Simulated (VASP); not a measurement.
# TaAu in VASP: further runs, part 2 of 2

VASP 6.6.1.

## 3. Relaxation of the atoms, PBE+D4 (the (0 0 1) slab of TaAu, cut from the database cell, not relaxed)

INCAR

```
SYSTEM = TaAu
  ALGO = Normal
  DIPOL = 0.5 0.5 0.500
  EDIFF = 1E-7
  EDIFFG = -0.02
  ENCUT = 520
  GGA = PE
  IBRION = 2
  IDIPOL = 3
  ISIF = 2
  ISMEAR = 0
  IVDW = 13
  LASPH = .TRUE.
  LCHARG = .FALSE.
  LDIPOL = .TRUE.
  LREAL = .FALSE.
  LWAVE = .FALSE.
  NELM = 60
  NSW = 60
  PREC = Accurate
  SIGMA = 0.05
```

KPOINTS

```
k-points
0
G
  9 9 1
  0 0 0
```

POSCAR

```
TaAu
1.0
    2.9136429400      0.0000000000      0.0000000000
    0.0000000000      2.9136429400      0.0000000000
    0.0000000000      0.0000000000     25.2466412000
Ta Au
3 3
Selective dynamics
Direct
    0.5000000000      0.5000000000      0.2970692196  F F F
    0.5000000000      0.5000000000      0.4594138439  F F F
    0.5000000000      0.5000000000      0.6217584682  T T T
    0.0000000000      0.0000000000      0.3782415318  F F F
    0.0000000000      0.0000000000      0.5405861561  T T T
    0.0000000000      0.0000000000      0.7029307804  T T T
```

Potentials or basis: VASP PAW PBE potentials, release 64 (Ta_pv, Au).

Command:

```bash
$ cat potpaw_PBE.64/Ta_pv/POTCAR potpaw_PBE.64/Au/POTCAR > POTCAR
$ mpirun -np 1 vasp_std > vasp.out
```

OUTCAR:

```text
SYSTEM = TaAu
   EDIFF = 1E-7
   EDIFFG = -0.02
   ENCUT = 520
   GGA = PE
   IBRION = 2
   ISIF = 2
   ISMEAR = 0
   IVDW = 13
   LASPH = .TRUE.
   LREAL = .FALSE.
   NELM = 60
   NSW = 60
   PREC = Accurate

 ion  position               nearest neighbor table
   1  0.500  0.500  0.297-   4 2.91   4 2.91   4 2.91   4 2.91
   2  0.500  0.500  0.459-   4 2.91   4 2.91   4 2.91   4 2.91   5 2.91   5 2.91   5 2.91   5 2.91

   3  0.500  0.500  0.622-   5 2.91   5 2.91   5 2.91   5 2.91   6 2.91   6 2.91   6 2.91   6 2.91

   4  0.000  0.000  0.378-   2 2.91   2 2.91   2 2.91   2 2.91   1 2.91   1 2.91   1 2.91   1 2.91

   5  0.000  0.000  0.541-   3 2.91   3 2.91   3 2.91   3 2.91   2 2.91   2 2.91   2 2.91   2 2.91

   6  0.000  0.000  0.703-   3 2.91   3 2.91   3 2.91   3 2.91

  LATTYP: Found a simple tetragonal cell.
 ALAT       =     2.9136429400
 C/A-ratio  =     8.6649743019

  Lattice vectors:

 A1 = (   2.9136429400,   0.0000000000,   0.0000000000)
 A2 = (   0.0000000000,   2.9136429400,   0.0000000000)
 A3 = (   0.0000000000,   0.0000000000,  25.2466412000)

Analysis of symmetry for initial positions (statically):
=====================================================================
 Subroutine PRICEL returns:
 Original cell was already a primitive cell.

 Routine SETGRP: Setting up the symmetry group for a
 simple tetragonal supercell.

 Subroutine GETGRP returns: Found  8 space group operations
 (whereof  8 operations were pure point group operations)
 out of a pool of 16 trial point group operations.

The static configuration has the point symmetry C_4v.

Analysis of symmetry for dynamics (positions and initial velocities):
=====================================================================
 Subroutine PRICEL returns:
 Original cell was already a primitive cell.

 Routine SETGRP: Setting up the symmetry group for a
 simple tetragonal supercell.

 Subroutine GETGRP returns: Found  8 space group operations
 (whereof  8 operations were pure point group operations)
 out of a pool of 16 trial point group operations.

[... 153 lines left out ...]

--------------------------------------- Ionic step        1  -------------------------------------------

 number of electron      66.0000004 magnetization

 Free energy of the ion-electron system (eV)
  ---------------------------------------------------
  ext. energy  EPLUGINS =         0.00000000
  ---------------------------------------------------
  free energy    TOTEN  =       -43.10042450 eV

  energy without entropy =      -43.09231192  energy(sigma->0) =      -43.09636821

------------------------ aborting loop because EDIFF is reached ----------------------------------------

  DFT-D4 for vdW energy calculation

  Edisp (eV):   -2.39100
[... 117 lines left out ...]
  FREE ENERGIE OF THE ION-ELECTRON SYSTEM (eV)
  ---------------------------------------------------
  free  energy   TOTEN  =       -45.5255228599 eV

  energy  without entropy=      -45.5188876511  energy(sigma->0) =      -45.52220526

[... ionic steps 4 to 10 ...]

--------------------------------------- Ionic step       11  -------------------------------------------

 number of electron      66.0000002 magnetization

------------------------ aborting loop because EDIFF is reached ----------------------------------------
[... 83 lines left out ...]
--------------------------------------- Ionic step       13  -------------------------------------------

 number of electron      66.0000003 magnetization

 dipolmoment           0.000000      0.000000     -0.022137 electrons x Angstroem

 Free energy of the ion-electron system (eV)
  ---------------------------------------------------
  ext. energy  EPLUGINS =         0.00000000
  ---------------------------------------------------
  free energy    TOTEN  =       -43.12421306 eV

  energy without entropy =      -43.11703916  energy(sigma->0) =      -43.12062611

 E-fermi :   1.6412     XC(G=0):  -6.9934

 val. band max:        1.6356060491   @ k =   0.3333   0.2222   0.0000
 cond. band min:       1.6876070333   @ k =   0.4444   0.0000   0.0000
 fundamental gap:      0.0520009842
 Fermi energy:         1.6412488867

 k-point     1 :       0.0000    0.0000    0.0000
  band No.  band energies     occupation
      1     -33.4087      2.00000
      2     -33.3560      2.00000
      3     -33.3460      2.00000
      4     -32.7484      2.00000
      5     -32.7484      2.00000
      6     -32.7349      2.00000
[... 619 lines left out ...]
     38       4.4854      0.00000
     39       5.6349      0.00000

------------------------ aborting loop because EDIFF is reached ----------------------------------------

 vacuum level on the upper side and lower side of the slab       (xc-potential included)        -0.251         0.154

  DFT-D4 for vdW energy calculation

  Edisp (eV):   -2.40796

  FORCE on cell =-STRESS in cart. coord.  units (eV):
  Direction    XX          YY          ZZ          XY          YZ          ZX
  --------------------------------------------------------------------------------------
  -------------------------------------------------------------------------------------
  Total      -4.04605    -4.04605    -0.16170     0.00000     0.00000     0.00000
  in kB     -30.24581   -30.24581    -1.20881     0.00000     0.00000     0.00000
  external pressure =      -20.57 kB  Pullay stress =        0.00 kB
[... 21 lines left out ...]
  FREE ENERGIE OF THE ION-ELECTRON SYSTEM (eV)
  ---------------------------------------------------
  free  energy   TOTEN  =       -45.5321726994 eV

  energy  without entropy=      -45.5249988023  energy(sigma->0) =      -45.52858575

 reached required accuracy - stopping structural energy minimisation

 vacuum level on the upper side and lower side of the slab         6.103         6.533
```

OSZICAR:

```text
N       E                     dE             d eps       ncg     rms          rms(c)
DAV:   1     0.526866787237E+03    0.52687E+03   -0.34906E+04  1330   0.154E+03
DAV:   2    -0.225437973243E+02   -0.54941E+03   -0.53544E+03  1345   0.379E+02
DAV:   3    -0.461438837862E+02   -0.23600E+02   -0.22918E+02  1472   0.687E+01
[... 183 lines left out ...]
DAV:   6    -0.431242343213E+02    0.14757E-04   -0.11799E-04  1405   0.439E-02    0.312E-02
DAV:   7    -0.431242178479E+02    0.16473E-04   -0.30036E-05  1444   0.314E-02    0.139E-02
DAV:   8    -0.431242145407E+02    0.33071E-05   -0.72919E-06  1471   0.147E-02    0.732E-03
DAV:   9    -0.431242131055E+02    0.14353E-05   -0.26303E-06  1396   0.722E-03    0.208E-03
DAV:  10    -0.431242130553E+02    0.50145E-07   -0.54861E-07  1197   0.301E-03
  13 F= -.45532173E+02 E0= -.45528586E+02  d E =-.692502E-03
```

CONTCAR:

```text
TaAu
   1.00000000000000
     2.9136429399999999    0.0000000000000000    0.0000000000000000
     0.0000000000000000    2.9136429399999999    0.0000000000000000
     0.0000000000000000    0.0000000000000000   25.2466411999999991
  Ta              Au
     3     3
Selective dynamics
Direct
     0.5000000000000000    0.5000000000000000    0.2970692195999973   F   F   F
     0.5000000000000000    0.5000000000000000    0.4594138439000020   F   F   F
     0.5000000000000000    0.5000000000000000    0.6218993657470594   T   T   T
     0.0000000000000000    0.0000000000000000    0.3782415318000005   F   F   F
     0.0000000000000000    0.0000000000000000    0.5401602654355016   T   T   T
     0.0000000000000000    0.0000000000000000    0.6986261493940257   T   T   T

  0.00000000E+00  0.00000000E+00  0.00000000E+00
  0.00000000E+00  0.00000000E+00  0.00000000E+00
  0.00000000E+00  0.00000000E+00  0.00000000E+00
  0.00000000E+00  0.00000000E+00  0.00000000E+00
  0.00000000E+00  0.00000000E+00  0.00000000E+00
  0.00000000E+00  0.00000000E+00  0.00000000E+00
```

Wall time 17 min (1 thread of AMD EPYC 9R45 (Zen 5), shared host); peak memory 0.37 GiB.

What came out:

```
Free energy                : -45.5322 eV
Energy gained by relaxing  : 6.8 meV/atom
Ionic steps                : 13
Band gap on the k mesh     : none (metal or under the smearing width)
Dispersion energy per atom : -0.401 eV
```

Step by step:
| step | energy change (eV) | largest force (eV/Å) | pressure (GPa) |
| --- | --- | --- | --- |
| 1 | 0.0000 | 0.6817 | -2.90 |
| 2 | -0.0303 | 0.3255 | -2.68 |
| 3 | -0.0341 | 0.1474 | -2.54 |
| 4 | -0.0364 | 0.1017 | -2.47 |
| 5 | -0.0378 | 0.1082 | -2.38 |
| 6 | -0.0378 | 0.1152 | -2.35 |
| 7 | -0.0386 | 0.0928 | -2.32 |
| 8 | -0.0399 | 0.0832 | -2.22 |
| 9 | -0.0401 | 0.0877 | -2.17 |
| 10 | -0.0406 | 0.0781 | -2.11 |
| 11 | -0.0407 | 0.0762 | -2.08 |
| 12 | -0.0407 | 0.0721 | -2.01 |
| 13 | -0.0408 | 0.0750 | -2.06 |

Final structure:
```xyz
6
Lattice="2.9136 0.0000 0.0000 0.0000 2.9136 0.0000 0.0000 0.0000 25.2466" Properties=species:S:1:pos:R:3 pbc="T T T"
Ta    1.4568    1.4568    7.5000
Ta    1.4568    1.4568   11.5987
Ta    1.4568    1.4568   15.7009
Au    0.0000    0.0000    9.5493
Au    0.0000    0.0000   13.6372
Au    0.0000    0.0000   17.6380
```

Levels at points of the mesh, in eV from the Fermi level:
| k point | band 30 | band 31 | band 32 | band 33 | band 34 | band 35 | band 36 | band 37 |
| --- | --- | --- | --- | --- | --- | --- | --- | --- |
| (0.00, 0.00, 0.00) | -2.26 | -1.99 | -1.77 | -1.13 | -0.22 | 0.44 | 1.07 | 1.45 |
